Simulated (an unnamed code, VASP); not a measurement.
# ZnH2O2: VASP beside the unnamed code

One calculation is typed for both programs; each brings its own data sets. How far apart do they land? Of the first pair: The structure shown is the start of the unnamed-code relaxation below; VASP solves that cell, so the two are compared at the walk's first step.

Calculated with the unnamed code; plane waves, with VASP 6.6.1 beside it; PBE.

## (1) The starting structure

The cell holds 5 atoms: 1 Zn, 2 O and 2 H. Its edges and angles: a = 3.220 Å, b = 3.222 Å, c = 31.510 Å, α = 90.0°, β = 90.0°, γ = 120.1°. Vacuum lies along c. The height across the vacuum is the one that the program set for its solve, not the one typed.

## (2) the unnamed code: relaxation, PBE

The unnamed code runs on its default PAW (the set named soft_2) files.

The two programs are compared at the cell with which this relaxation starts, whose forces are those of its first step.

Input file input.yaml:

```yaml
crystal:
  lattice:
    - [3.21985043, 0.0, 0.0]
    - [-1.61666552, 2.78706558, 0.0]
    - [0.0, 0.0, 20.04086868]
  atoms:
    - { symbol: Zn, position: [0.0, 0.0, 0.50009123] }
    - { symbol: O, position: [0.67354974, 0.3366134, 0.44908459] }
    - { symbol: O, position: [0.32186861, 0.67176714, 0.55248544] }
    - { symbol: H, position: [0.73522863, 0.40303933, 0.40381636] }
    - { symbol: H, position: [0.4177356, 0.76903388, 0.59618364] }
  periodic: [true, true, false]
kpoints:
  mp_grid: { grid: [10, 10, 1] }
scf:
  occupations: { method: fermi_dirac, width: 0.05 }
hamiltonian:
  xc: pbe
  pseudopotentials: { kind: paw }
output:
  forces: true
  stress: true
relax:
  f_tol: 0.02
  max_steps: 50
  cell: {}
```

Command:

```console
$ dft run input.yaml --threads 4 --pin off --max-ram 8192MiB --backend cpu --events-out ev --progress --plain --runs-dir out
```

Numbers of over 12 decimals in the logs are rounded to 6 here.

Output:

```text
Warning: crystal.periodic: the lattice vector that does not repeat stood 0.000° off the slab's normal, 20.041 Å along it as the deck builds it. The run solves the slab on a vector along the normal, 31.510 Å long, with every atom where it was (on the deck's vector they left 16.19 Å outside them, and the widest stretch free of ions among them is 1.05 Å). A fractional position that the run reports is one of the run's ce [...]
crystal.periodic: the lattice vector that does not repeat stood 0.000° off the slab's normal, 20.041 Å along it as the deck builds it. The run solves the slab on a vector along the normal, 31.510 Å long, with every atom where it was (on the deck's vector they left 16.19 Å outside them, and the widest stretch free of ions among them is 1.05 Å). A fractional position that the run reports is one of the run's cell, which [...]
Engine: dft, x86_64-unknown-linux-gnu
Pseudopotentials: kind: paw
Pseudopotential: Zn, paw, valence charge 12, recommended cutoff 420 eV (normal), Zn.paw
Pseudopotential: O, paw, valence charge 6, recommended cutoff 420 eV (normal), O.paw
Pseudopotential: H, paw, valence charge 1, recommended cutoff 420 eV (normal), H.paw
Functional definition: PBE
  parameter kappa = 0.804
  parameter beta = 0.066725
  exchange = pbe_x(kappa = kappa, mu = beta*pi^2/3)
  correlation = pbe_c(beta = beta)
Crystal: 5 atoms, lattice volume = 282.772 Å³
Basis set: ecut = 420 eV, 5629 PW (Γ), exchange–correlation on 48×48×432 points (8 copies of the dense FFT grid, shifted against one another)
Bands: 18, of which v1, the nominal top of the filled ones, is band 13 counted from 1 (12 counted from 0)
Symmetry: 1 space group operations
Space group: P1 (ITA 1), of the structure as read, at distance tolerance 6.6e-5 Å
k-points: 52 of 100 (time reversal used)
Non-local potential: Zn, projectors of the file, l = 0: 2, l = 1: 2, l = 2: 3, l = 3: 1
Non-local potential: O, projectors of the file, l = 0: 2, l = 1: 2, l = 2: 1
Non-local potential: H, projectors of the file, l = 0: 2, l = 1: 1
PAW form: soft (Blöchl's): semilocal exchange-correlation on the pseudo side does not see the compensation charge
PAW one-centre angular grid: Zn, 590 points (default); XC on 64 Gauss nodes
PAW one-centre angular grid: O, 110 points (default); XC on 64 Gauss nodes
PAW one-centre angular grid: H, 110 points (default); XC on 64 Gauss nodes
Initial density: superposition of atomic densities (neutral atoms: chi_scale 0, normalization atom), corrected by the library's trained network
Initial wavefunctions: pseudopotential atomic-orbital guess
[...]
SCF iter   2: F=—  HF=-4486.216124 eV  |F-HF|=—  |Δ(HF+E_count)|=   4.08e-3  Δρ=2.64e-3  dr2=7.29e-3  ethr=1.21e-4  ⟨swp⟩=2.3  Hψ=1752  notcnv=0
SCF iter   3: F=—  HF=-4486.217038 eV  |F-HF|=—  |Δ(HF+E_count)|=   9.14e-4  Δρ=1.19e-3  dr2=2.86e-3  ethr=2.80e-5  ⟨swp⟩=2.0  Hψ=1850  notcnv=0
SCF iter   4: F=—  HF=-4486.216453 eV  |F-HF|=—  |Δ(HF+E_count)|=   5.85e-4  Δρ=1.99e-4  dr2=5.58e-5  ethr=1.10e-5  ⟨swp⟩=2.0  Hψ=1551  notcnv=0
SCF iter   5: F=—  HF=-4486.216467 eV  |F-HF|=—  |Δ(HF+E_count)|=   1.41e-5  Δρ=9.70e-5  dr2=1.56e-5  ethr=2.14e-7  ⟨swp⟩=2.8  Hψ=1821  notcnv=0
SCF iter   6: F=—  HF=-4486.216460 eV  |F-HF|=—  |Δ(HF+E_count)|=   7.59e-6  Δρ=2.46e-5  dr2=6.20e-7  ethr=6.02e-8  ⟨swp⟩=2.3  Hψ=1519  notcnv=0
SCF iter   7: F=-4486.216460 eV  HF=-4486.216460 eV  |F-HF|=3.69e-8  |Δ(HF+E_count)|=   5.27e-7  Δρ=5.27e-6  dr2=7.09e-8  ethr=1.92e-9  ⟨swp⟩=5.0  Hψ=3680  notcnv=0
SCF 4 converged in 7 iterations: F = -4486.216460 eV  dr2 = 7.09e-8
relax step   4: F+E_penalty+E_count = -4486.21646012 eV  Δ(F+E_penalty+E_count) = -1.904e-2 eV  max|allowed force component| = 1.166e-1 eV/Å  Δτ_max = 0.0852 Å  P = -0.004 N/m  Ω = 284.993 Å³  energy of the carried Pulay correction = -1.918e-3 eV  fix = [c, alpha, beta]  reactions: c +0.000 N/m; alpha +0.000, beta +0.000 N/m/rad  (7 SCF iters, dr2 threshold 5.00e-7 eV, accepted)
[...]
relax step   5: F+E_penalty+E_count = -4486.21612759 eV  Δ(F+E_penalty+E_count) = +3.325e-4 eV  max|allowed force component| = 4.199e-2 eV/Å  Δτ_max = 0.0171 Å  P = +0.014 N/m  Ω = 286.158 Å³  energy of the carried Pulay correction = -2.919e-3 eV  fix = [c, alpha, beta]  reactions: c -0.000 N/m; alpha +0.000, beta +0.000 N/m/rad  (5 SCF iters, dr2 threshold 5.00e-7 eV, accepted)
[...]
relax step   6: F+E_penalty+E_count = -4486.21676190 eV  Δ(F+E_penalty+E_count) = -6.343e-4 eV  max|allowed force component| = 1.235e-3 eV/Å  Δτ_max = 0.0057 Å  P = -0.010 N/m  Ω = 285.742 Å³  energy of the carried Pulay correction = -2.562e-3 eV  fix = [c, alpha, beta]  reactions: c -0.000 N/m; alpha -0.000, beta -0.000 N/m/rad  (5 SCF iters, dr2 threshold 1.10e-7 eV, accepted)
[...]
relax step   7: F+E_penalty+E_count = -4486.21945057 eV  Δ(F+E_penalty+E_count) = -2.689e-3 eV  max|allowed force component| = 9.942e-4 eV/Å  Δτ_max = 0.0000 Å  P = +0.032 N/m  Ω = 285.742 Å³  fix = [c, alpha, beta]  reactions: c -0.000 N/m; alpha +0.000, beta +0.000 N/m/rad  stress off target by 3.58e-2 N/m on what of the cell is left free  SCF on the basis re-selected at this cell (its energy is not comparable with the rows above)  (7 SCF iters)
basis re-selected at this cell: Δ(F+E_penalty+E_count) = -2.689e-3 eV, ΔP = +0.043 N/m vs the last step (what re-selecting the basis moved, of the pressure what is left beyond the Pulay correction that the steps carried, after the strain that the cell walked since its last selection, with what the two solves' SCF thresholds leave and, on support functions, any second-order correction that the steps lacked; it is no m [...]
SCF converged after 7 iterations
Free energy (F): -4486.219451 eV
Harris-Foulkes:  -4486.219451 eV  (|F-HF|=4.53e-8)
Internal energy: -4486.219451 eV  (E = F + TS)
E sigma→0 (E₀):  -4486.219451 eV
Fermi energy:    -2.747054 eV
--- Per-component energies (eV) ---
  E_band       = -252.810664
  E_kinetic    = 508.582601
  E_local      = -48154.650945  (includes V_loc(G=0)·N_el)
  E_nonlocal   = 722.179442
  E_hartree    = 23707.078674
  E_xc         = -299.998045
  E_vxc        = -259.962981  (∫ρ·V_xc dr)
  E_paw        = -2153.241712  (= ΣΔE_a)
  E_vpaw       = -483.117957  (= ΣTr[D̂ρ^β])
  E_aug_tail   = 0.001902  (compensation charges beyond the density's cutoff)
  E_ewald      = 21183.828632
  E_smearing   = -0.000000  (= −TS)
  E_closure    = -0.000000  (closes the sum)
  Σ components = -4486.219451   (vs F -4486.219451, Δ=0.00e0)
--- Forces (eV/Å), atoms counted from 1 ---
  atom   1  Zn     0.00001204    -0.00039891    -0.00020169
  atom   2  O     -0.00001598     0.00001601    -0.00042540
  atom   3  O     -0.00007583     0.00025504     0.00099414
  atom   4  H     -0.00031240     0.00031314     0.00022535
  atom   5  H      0.00039219    -0.00018516    -0.00059248
  max |Σ_I F_I| component: 1.20e-7 eV/Å
--- 2D stress c σ (N/m, compression-positive) ---
        0.032837       0.003575       0.000000
        0.003575       0.031468      -0.000000
        0.000000      -0.000000       0.000000
  P = ½ c Tr σ = 0.0322 N/m
--- Relaxed structure (6 steps of the walk, 6 accepted, 1 SCFs on fresh bases) ---
  F+E_penalty+E_count = -4486.21945057 eV   max|allowed force component| = 9.942e-4 eV/Å   (the final SCF, on the basis selected at the relaxed cell)
  cell:  # Å, volume = 285.7419 Å³
    - [3.235725, 0.00368481, 0]
    - [-1.621447, 2.800670, 0]
    - [0, 0, 31.510415]
  atoms:
    - { symbol: Zn, position: [0.029706, 0.036134, 0.318216] }
    - { symbol: O, position: [0.696379, 0.369417, 0.285576] }
    - { symbol: O, position: [0.362998, 0.702784, 0.350854] }
    - { symbol: H, position: [0.696354, 0.369226, 0.254884] }
    - { symbol: H, position: [0.362946, 0.702893, 0.381546] }
```

Run time: 23 s. Hardware: 4 threads of Intel Xeon Platinum 8488C (Sapphire Rapids), shared host; peak memory 0.74 GiB.

## (3) VASP: single point, PBE, start cell, pair 1

The same cell, functional, mesh and smearing now go to VASP, with its own data sets.

Lines of VASP's logs that name or quote its potential files are left out.

Input file INCAR:

```
SYSTEM = ZnH2O2
PREC = Accurate
ENCUT = 520
EDIFF = 1E-06
NELM = 120
ISMEAR = -1
SIGMA = 0.05
LREAL = .FALSE.
ALGO = Normal
GGA = PE
NBANDS = 19
LORBIT = 11
LWAVE = .FALSE.
LCHARG = .FALSE.
ISIF = 2
LDIPOL = .TRUE.
IDIPOL = 3
DIPOL = 0.5 0.5 0.318
LVHAR = .TRUE.
LASPH = .TRUE.
GGA_COMPAT = .FALSE.
EFERMI = MIDGAP
NELMDL = -8
KPAR = 2
```

Input file POSCAR:

```
ZnH2O2
1.0
    3.2198500000      0.0000000000      0.0000000000
   -1.6166660000      2.7870660000      0.0000000000
    0.0000000000      0.0000000000     31.5104150000
Zn O H
1 2 2
Direct
    0.0000000000      0.0000000000      0.3180619170
    0.6735498787      0.3366134853      0.2856212779
    0.3218686860      0.6717670123      0.3513850262
    0.7352286155      0.4030392535      0.2568303528
    0.4177358642      0.7690338155      0.3791774244
```

Input file KPOINTS:

```
Automatic mesh
0
Gamma
10 10 1
0 0 0
```

Potentials, in the order of the species: Zn, O and H (PBE family, release 64).

Command:

```console
$ mpirun -np 2 vasp_std
```

Output:

```text
[banner, memory and clock lines left out]
running    2 mpi-ranks, on    1 nodes
 distrk:  each k-point on    1 cores,    2 groups
 distr:  one band on    1 cores,    1 groups

 POSCAR found type information on POSCAR ZnO H
 POSCAR found :  3 types and       5 ions
 LDA part: xc-table for (Slater+PW92), standard interpolation
 POSCAR, INCAR and KPOINTS ok, starting setup
 FFT: planning ... GRIDC
 FFT: planning ... GRID_SOFT
 FFT: planning ... GRID
 WAVECAR not read
 entering main loop
       N       E                     dE             d eps       ncg     rms          rms(c)
DAV:   1     0.213592344601E+03    0.21359E+03   -0.10128E+04  1992   0.105E+03
DAV:   2     0.886980278108E+01   -0.20472E+03   -0.19583E+03  2713   0.249E+02
DAV:   3    -0.261779362695E+02   -0.35048E+02   -0.34940E+02  2337   0.118E+02
DAV:   4    -0.271037725595E+02   -0.92584E+00   -0.92441E+00  2669   0.229E+01
DAV:   5    -0.271121024068E+02   -0.83298E-02   -0.83279E-02  2472   0.211E+00
DAV:   6    -0.271122465980E+02   -0.14419E-03   -0.14418E-03  2699   0.265E-01
DAV:   7    -0.271122499267E+02   -0.33287E-05   -0.33286E-05  2552   0.351E-02
DAV:   8    -0.271122500079E+02   -0.81183E-07   -0.81177E-07  2383   0.543E-03    0.127E+01
DAV:   9    -0.232047393466E+02    0.39075E+01   -0.11733E+01  2872   0.573E+01    0.659E+00
DAV:  10    -0.233624143316E+02   -0.15767E+00   -0.33405E+00  2388   0.127E+01    0.446E+00
DAV:  11    -0.233443809147E+02    0.18033E-01   -0.14450E+00  3132   0.209E+01    0.206E+00
DAV:  12    -0.231975135547E+02    0.14687E+00   -0.67524E-01  3444   0.166E+01    0.252E-01
DAV:  13    -0.231957210247E+02    0.17925E-02   -0.60677E-02  2763   0.269E+00    0.192E-01
DAV:  14    -0.231881024036E+02    0.76186E-02   -0.12367E-02  2858   0.961E-01    0.118E-01
[...]
DAV:  21    -0.231901768002E+02   -0.18364E-03   -0.21376E-05  2747   0.680E-02    0.463E-03
DAV:  22    -0.231902557516E+02   -0.78951E-04   -0.67213E-06  2341   0.165E-02    0.292E-03
DAV:  23    -0.231903003428E+02   -0.44591E-04   -0.38566E-06  2064   0.125E-02    0.127E-03
DAV:  24    -0.231903192380E+02   -0.18895E-04   -0.13038E-06  1820   0.781E-03    0.970E-04
DAV:  25    -0.231903243901E+02   -0.51521E-05   -0.23312E-07  1956   0.300E-03    0.709E-04
DAV:  26    -0.231903288097E+02   -0.44197E-05   -0.19710E-07  1840   0.265E-03    0.239E-04
DAV:  27    -0.231903303387E+02   -0.15289E-05   -0.37761E-08  1987   0.197E-03    0.304E-04
DAV:  28    -0.231903310450E+02   -0.70635E-06   -0.83203E-09  2018   0.143E-03
   1 F= -.23190331E+02 E0= -.23190331E+02  d E =-.306800E-11
```

From OUTCAR (step 3):

```text
ion  position               nearest neighbor table
   1  0.000  0.000  0.318-   3 2.10   2 2.11   2 2.11   2 2.14   3 2.15   3 2.16
   2  0.674  0.337  0.286-   4 0.93   1 2.11   1 2.11   1 2.14
   3  0.322  0.672  0.351-   5 0.93   1 2.10   1 2.15   1 2.16
   4  0.735  0.403  0.257-   2 0.93
   5  0.418  0.769  0.379-   3 0.93

  LATTYP: Found a simple monoclinic cell.
 ALAT       =     3.2152660584
 B/A-ratio  =     9.8002511854
 C/A-ratio  =     1.0014256803
 COS(beta)  =    -0.4986162796

 Subroutine GETGRP returns: Found  1 space group operations
 (whereof  1 operations were pure point group operations)

The static configuration has the point symmetry C_1 .

 Found     52 irreducible k-points:

   k-points           NKPTS =     52   k-points in BZ     NKDIM =     52   number of bands    NBANDS=     19

   dimension x,y,z NGX =    24 NGY =   24 NGZ =  240
   dimension x,y,z NGXF=    48 NGYF=   48 NGZF=  480

   ENCUT  =  520.0 eV  38.22 Ry    6.18 a.u.   5.99  5.99 58.59*2*pi/ulx,y,z

   NELECT =      26.0000    total number of electrons

 k-points in reciprocal lattice and weights: Automatic mesh
   0.00000000  0.00000000  0.00000000       0.010
   0.10000000  0.00000000  0.00000000       0.020
   0.20000000  0.00000000  0.00000000       0.020
   0.30000000  0.00000000  0.00000000       0.020
   0.40000000 -0.00000000  0.00000000       0.020
   0.50000000  0.00000000  0.00000000       0.010
   0.00000000  0.10000000  0.00000000       0.020
   0.10000000  0.10000000  0.00000000       0.020
   0.20000000  0.10000000  0.00000000       0.020
[...]
0.40000000  0.50000000  0.00000000       0.020
   0.50000000  0.50000000  0.00000000       0.010

 dipolmoment           0.000000      0.000000      0.015780 electrons x Angstroem

 average (electrostatic) potential at core
       1 -39.8662       2 -77.8514       3 -77.6779       4 -42.9443       5 -42.7786

 E-fermi :  -2.2630

 k-point     1 :       0.0000    0.0000    0.0000
  band No.  band energies     occupation
    ...
      9      -7.0546      2.00000
     10      -4.6238      2.00000
     11      -4.5630      2.00000
     12      -3.6498      2.00000
     13      -3.5071      2.00000
     14      -1.0190      0.00000
     15      -0.2175      0.00000
     16       0.5236      0.00000
     17       0.8697      0.00000
     18       0.9552      0.00000
    ...

 k-point     2 :       0.1000    0.0000    0.0000
  band No.  band energies     occupation
    ...
      9      -7.0739      2.00000
     10      -4.8870      2.00000
     11      -4.6782      2.00000
     12      -3.8890      2.00000
     13      -3.5380      2.00000
     14      -0.6846      0.00000
     15      -0.0108      0.00000
     16       0.7207      0.00000
     17       1.0652      0.00000
     18       1.1732      0.00000
    ...

 k-point     3 :       0.2000    0.0000    0.0000
  band No.  band energies     occupation
    ...
      9      -7.1050      2.00000
     10      -5.4772      2.00000
     11      -4.8862      2.00000
     12      -4.4571      2.00000
     13      -3.5701      2.00000
     14       0.0865      0.00000
     15       0.5596      0.00000
     16       1.3072      0.00000
     17       1.6455      0.00000
     18       1.8011      0.00000
    ...

  Total        0.2151723      0.4457046      4.3520236      0.0569364      0.2417754      0.1296689
  in kB        1.2191576      2.5253448     24.6583951      0.3225995      1.3698898      0.7346988
  external PRESSURE =       9.4676325 kB  Pullay stress =       0.0000000 kB

  energy-cutoff  :      520.00
  volume of cell :      282.77
      direct lattice vectors                 reciprocal lattice vectors
     3.219850000  0.000000000  0.000000000     0.310573474  0.180151305  0.000000000
    -1.616666000  2.787066000  0.000000000     0.000000000  0.358800258  0.000000000
     0.000000000  0.000000000 31.510415000     0.000000000  0.000000000  0.031735539

 POSITION                                       TOTAL-FORCE (eV/Angst)
 -----------------------------------------------------------------------------------
      0.00000      0.00000     10.02226        -0.054083      0.010271      0.121077
      1.62454      0.93816      9.00004        -0.149599     -0.348801      2.028796
     -0.04965      1.87226     11.07229        -0.239623     -0.469986     -2.198549
      1.71575      1.12330      8.09283         0.162223      0.305812     -2.261640
      0.10178      2.14335     11.94804         0.281083      0.502703      2.310316
 -----------------------------------------------------------------------------------
    total drift:                               -0.000622     -0.000364     -0.001314

  FREE ENERGIE OF THE ION-ELECTRON SYSTEM (eV)
  ---------------------------------------------------
  free  energy   TOTEN  =       -23.1903310450 eV

  energy  without entropy=      -23.1903310450  energy(sigma->0) =      -23.19033105

 vacuum level on the upper side and lower side of the slab         0.790         0.472

 total charge
# of ion       s       p       d       tot
------------------------------------------
    1        0.373   0.374   9.909  10.655
    2        1.559   3.579   0.000   5.138
    3        1.558   3.579   0.000   5.137
    4        0.677   0.157   0.000   0.834
    5        0.677   0.159   0.000   0.836
--------------------------------------------------
tot          4.844   7.848   9.909  22.601

[... 3 further parts left out ...]
```

## (4) Side by side

Known differences besides the potentials themselves: the unnamed code cuts the interaction across the vacuum, VASP repeats the sheet with a dipole correction (LDIPOL); the cutoff is 420 eV in the unnamed code and 520 eV in VASP. Total energies have different zeros and are not compared.

Forces (eV/Å; atoms numbered as in POSCAR):

```
atom         unnamed x, y, z            VASP x, y, z
 Zn1   -0.056, -0.006, 0.119    -0.054, 0.010, 0.121
  O2   -0.126, -0.302, 1.875   -0.150, -0.349, 2.029
  O3  -0.207, -0.402, -2.046  -0.240, -0.470, -2.199
  H4    0.143, 0.266, -2.056    0.162, 0.306, -2.262
  H5     0.247, 0.444, 2.108     0.281, 0.503, 2.310
```

The forces differ by 98 meV/Å r.m.s., which is 8.5 % of the r.m.s. force of 1.163 eV/Å (both taken over all components). Where the cell holds vacuum, a pressure given here is an average over it and none of the material.

[end of part 1 of 2]

[Lines on the potential files, build, host, timing and source positions are cut from VASP's logs without a mark.]

[Logs are printed without paths, hosts, clocks, repeated set-up lines and the standing remarks that a program may print on its own settings, such as how far it seeks lower states.]

[Hosts, paths, dates, database ids (printed as entryN), source tags and the programs' standing remarks are cut or masked in the printed files.]

[VASP runs that did not converge can be left out without a line of their own.]
